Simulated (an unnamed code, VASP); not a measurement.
# NaFeAs: VASP beside the unnamed code, part 2 of 2

One calculation is typed for both programs; each brings its own data sets. How far apart do they land? The cell is taken from a series of runs on this material, whose earlier steps may have relaxed, scaled, displaced or heated it; both programs get it as it stands.

VASP 6.6.1 and the unnamed code.

So far: Set-up; VASP: relaxation of cell and atoms, PBEsol, pair 1; the unnamed code: relaxation of cell and atoms, PBEsol, pair 1; Comparison.

## 5. VASP: relaxation of cell and atoms, PBEsol, pair 2

Level of this step: PBEsol, no spin polarisation; plane waves and PAW (Na_pv, Fe, As) (VASP).

The relaxed volume is the usual yardstick between codes: in a stiff, nearly cubic crystal its relative difference is about their pressure difference at one cell divided by the bulk modulus.

Contents of INCAR:

```
SYSTEM = NaFeAs
PREC = Accurate
ENCUT = 600
EDIFF = 1E-07
NELM = 120
ISMEAR = 0
SIGMA = 0.1
LREAL = .FALSE.
ALGO = Normal
GGA = PS
NBANDS = 26
LASPH = .TRUE.
LORBIT = 11
LWAVE = .FALSE.
LCHARG = .FALSE.
ISIF = 3
IBRION = 2
NSW = 80
EDIFFG = -0.005
GGA_COMPAT = .FALSE.
NELMIN = 4
KPAR = 2
```

Contents of POSCAR:

```
NaFeAs
1.0
    3.8629770000      0.0000000000      0.0000000000
    0.0000000000      3.8629770000      0.0000000000
    0.0000000000      0.0000000000      6.8984750000
Na Fe As
2 2 2
Direct
    0.0000000000      0.4999998706      0.3465547096
    0.4999998706      0.0000000000      0.6534452904
    0.0000000000      0.0000000000      0.0000000000
    0.4999998706      0.4999998706      0.0000000000
    0.4999998706      0.0000000000      0.1835330272
    0.0000000000      0.4999998706      0.8164669728
```

Contents of KPOINTS:

```
Automatic mesh
0
Gamma
12 12 6
0 0 0
```

PAW data sets: Na_pv, Fe and As (PBE family, release 64).

On the command line:

```bash
$ mpirun -np 2 vasp_std
```

Numbers of over 12 decimals in the logs are rounded to 6 here.

The program printed:

```text
[banner, memory and clock lines left out]
running    2 mpi-ranks, on    1 nodes
[...]
[... a notice as in an earlier step ...]

 LDA part: xc-table for (Slater+PW92), standard interpolation
 POSCAR, INCAR and KPOINTS ok, starting setup
[...]
entering main loop
       N       E                     dE             d eps       ncg     rms          rms(c)
DAV:   1     0.382671235998E+03    0.38267E+03   -0.20306E+04  5824   0.190E+03
DAV:   2    -0.107716686629E+01   -0.38375E+03   -0.37475E+03  5826   0.460E+02
DAV:   3    -0.346325296496E+02   -0.33555E+02   -0.32746E+02  7132   0.155E+02
DAV:   4    -0.358827274092E+02   -0.12502E+01   -0.12417E+01  6902   0.290E+01
[...]
DAV:  14    -0.326963447051E+02    0.13722E-05   -0.41776E-06  6394   0.164E-02    0.270E-03
DAV:  15    -0.326963445691E+02    0.13599E-06   -0.14076E-06  7414   0.768E-03    0.167E-03
DAV:  16    -0.326963446400E+02   -0.70861E-07   -0.11265E-07  3362   0.365E-03
   1 F= -.32696345E+02 E0= -.32689519E+02  d E =-.326963E+02
[... from here on, the cycles between the ionic steps are left out ...]
   2 F= -.32696644E+02 E0= -.32689774E+02  d E =-.298881E-03
   3 F= -.32696679E+02 E0= -.32689821E+02  d E =-.334304E-03
   4 F= -.32696904E+02 E0= -.32690047E+02  d E =-.224756E-03
   5 F= -.32697251E+02 E0= -.32690400E+02  d E =-.572178E-03
   6 F= -.32697260E+02 E0= -.32690411E+02  d E =-.581434E-03
   7 F= -.32697287E+02 E0= -.32690426E+02  d E =-.261453E-04
   8 F= -.32697293E+02 E0= -.32690424E+02  d E =-.329062E-04
   9 F= -.32697306E+02 E0= -.32690435E+02  d E =-.127447E-04
  10 F= -.32697327E+02 E0= -.32690453E+02  d E =-.339454E-04
  11 F= -.32697328E+02 E0= -.32690454E+02  d E =-.350785E-04
[...]
reached required accuracy - stopping structural energy minimisation
```

Parts of OUTCAR (step 5):

```text
  Total       -0.0008770     -0.0008770      0.0054778      0.0000000      0.0000000      0.0000000
  in kB       -0.0136953     -0.0136953      0.0855469      0.0000000      0.0000000      0.0000000
  external PRESSURE =       0.0193854 kB  Pullay stress =       0.0000000 kB

 POSITION                                       TOTAL-FORCE (eV/Angst)
 -----------------------------------------------------------------------------------
      3.86996      1.93498      2.38001         0.000000     -0.000000      0.002456
      1.93498      3.86996      4.47015        -0.000000      0.000000     -0.002456
      0.00000      3.86996     -0.00000         0.000000     -0.000000      0.000000
      1.93498      1.93498     -0.00000         0.000000     -0.000000      0.000000
      1.93498     -0.00000      1.26698         0.000000      0.000000     -0.004477
      0.00000      1.93498      5.58317        -0.000000     -0.000000      0.004477
 -----------------------------------------------------------------------------------
    total drift:                                0.000174      0.000022      0.000000

  FREE ENERGIE OF THE ION-ELECTRON SYSTEM (eV)
  ---------------------------------------------------
  free  energy   TOTEN  =       -32.6973283625 eV

  energy  without entropy=      -32.6835794723  energy(sigma->0) =      -32.69045392

[... 2 parts as in an earlier step ...]

[... 2 further parts left out ...]
[key lines of the parts left out:]
E-fermi :   4.2758
```

## 6. The unnamed code: relaxation of cell and atoms, PBEsol, pair 2

The same cell, functional, mesh and smearing now go to the unnamed code, which takes its cutoff from its data sets.

The cell is taken from a series of runs on this material, whose earlier steps may have relaxed, scaled, displaced or heated it; both programs get it as it stands.

Contents of input.yaml:

```yaml
crystal:
  lattice:
    - [3.8629769612, 0.0, 0.0]
    - [0.0, 3.8629769612, 0.0]
    - [0.0, 0.0, 6.898475165]
  atoms:
    - { symbol: Na, position: [0.0, 0.5, 0.3465547736] }
    - { symbol: Na, position: [0.5, 0.0, 0.6534452264] }
    - { symbol: Fe, position: [0.0, 0.0, 0.0] }
    - { symbol: Fe, position: [0.5, 0.5, 0.0] }
    - { symbol: As, position: [0.5, 0.0, 0.1835330395] }
    - { symbol: As, position: [0.0, 0.5, 0.8164669605] }
kpoints:
  mp_grid: { grid: [12, 12, 6] }
hamiltonian:
  xc: pbesol
  pseudopotentials: { kind: paw, paw: { folder: soft_1 }, xc_functional: pbe }
scf:
  occupations: { method: gaussian, width: 0.1 }
output:
  forces: true
  stress: true
  eigenvalues: true
  write_density: true
  write_potential: true
  elf: true
  volumetric_format: npy
relax:
  adjacent_minimum: "off"
  f_tol: 0.005
  max_steps: 80
  cell: { stress_tol: 0.05 }
```

On the command line:

```bash
$ dft run input.yaml --threads 4 --pin off --max-ram 8192MiB --backend cpu --events-out ev --progress --plain --runs-dir out
```

The program printed:

```text
[...]
Crystal: 6 atoms, lattice volume = 102.943 Å³
Basis set: ecut = 420 eV, 2039 PW (Γ), exchange–correlation on 54×54×96 points (8 copies of the dense FFT grid, shifted against one another)
Bands: 48, of which v1, the nominal top of the filled ones, is band 40 counted from 1 (39 counted from 0)
Symmetry: 16 space group operations
[...]
k-points: 112 of 864
[...]
cell:  # Å, volume = 102.2624 Å³
    - [3.860842, 0, 0.0]
    - [0, 3.860842, 0.0]
    - [0.0, 0.0, 6.860439]
  atoms:
    - { symbol: Na, position: [0, 0.5, 0.347650] }
    - { symbol: Na, position: [0.5, 0, 0.652350] }
    - { symbol: Fe, position: [0, 0, 0] }
    - { symbol: Fe, position: [0.5, 0.5, 0] }
    - { symbol: As, position: [0.5, 0, 0.184729] }
    - { symbol: As, position: [0, 0.5, 0.815271] }
[key lines of the parts left out:]
SCF converged after 5 iterations
Free energy (F): -21477.328896 eV
Fermi energy:    10.079009 eV
P = ⅓ Tr σ = 0.0144 GPa (0.144 kbar)
```

It took 100 s on 4 threads of Intel Xeon at 2.50GHz (Skylake/Cascade Lake), shared host; peak memory 0.77 GiB.

## 7. Differences

What differs besides the data sets and the points named for the pairs above, as far as they apply: the data sets hold 80 valence electrons in the unnamed code (on its PAW soft_1 files) and 40 in VASP. Total energies have different zeros and are not compared.

The two programs side by side:

```
                                         quantity  unnamed   VASP  difference
                                      volume (Å³)  102.26  102.59     -0.32 %
edge a after relaxation, in the typed setting (Å)   3.861   3.870     -0.24 %
edge c after relaxation, in the typed setting (Å)   6.860   6.850     +0.15 %
```

## 8. Results

| Property | Result |
| --- | --- |
| difference in volume (relaxation of cell and atoms, PBEsol, pair 1) | -0.37 % |
| difference in volume (relaxation of cell and atoms, PBEsol, pair 2) | -0.32 % |

The difference in volume is -0.37 % (relaxation of cell and atoms, PBEsol, pair 1), within the 1.2 % picked in this series as the mark of a large difference, as far as the stopping tolerances let one tell. The data sets hold unlike numbers of valence electrons (80 in the unnamed code and 40 in VASP), so part of the differences may come from the potentials. 1 further pair of this series is not shown here. Such differences can come from data sets, numerical settings and the points named under the comparisons, not from the functional's error against experiment.

[Lines on the potential files, build, host, timing and source positions are cut from VASP's logs without a mark.]

[Logs are printed without paths, hosts, clocks, repeated set-up lines and the standing remarks that a program may print on its own settings, such as how far it seeks lower states.]

[Hosts, paths, dates, database ids (printed as entryN), source tags and the programs' standing remarks are cut or masked in the printed files.]

[VASP runs that did not converge can be left out without a line of their own.]
